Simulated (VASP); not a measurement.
ErSi2, 3 atoms in the cell. It takes space group P6/mmm (No. 191, hexagonal). Conventional cell: a = 4.070 Å, b = 4.070 Å, c = 3.862 Å, α = 90.00°, β = 90.00°, γ = 120.00°. Around Er (site symmetry 6/mmm) lie 12 Si at 3.04 Å. Around Si (site symmetry -6m2) lie 3 Si at 2.35 Å. The cell comes from a database or a generator and needn't be the stable form of this composition.

```yaml
Program: VASP 6.6.1
Task: single point
Functional: PBE
Potentials_or_basis: VASP PAW PBE potentials, release 64 (Er, Si)
Cutoff: 520 eV
k_mesh: 8 × 8 × 7
Occupations: fermi-dirac, width 0.05 eV
Spin: collinear spin, ferromagnetic start
Starting_moments: "[3.0, 0.0, 0.0] μB"
Further_INCAR_settings: ALGO = Normal; EDIFF = 1e-07; NBANDS = 26
```

Potentials or basis: VASP PAW PBE potentials, release 64 (Er, Si).

The run is started by

```console
$ cat potpaw_PBE.64/Er/POTCAR potpaw_PBE.64/Si/POTCAR > POTCAR
$ mpirun -np 1 vasp_std > vasp.out
```

Hardware: 1 thread of Intel(R) Xeon(R) Platinum 8488C (Sapphire Rapids), on a shared host.

Question: How long does it take, and how much memory?

Answer: Wall time 6 min on 1 thread of Intel(R) Xeon(R) Platinum 8488C (Sapphire Rapids) (shared host), peak memory 0.26 GiB. Counts: scf iterations 42, k points 40.
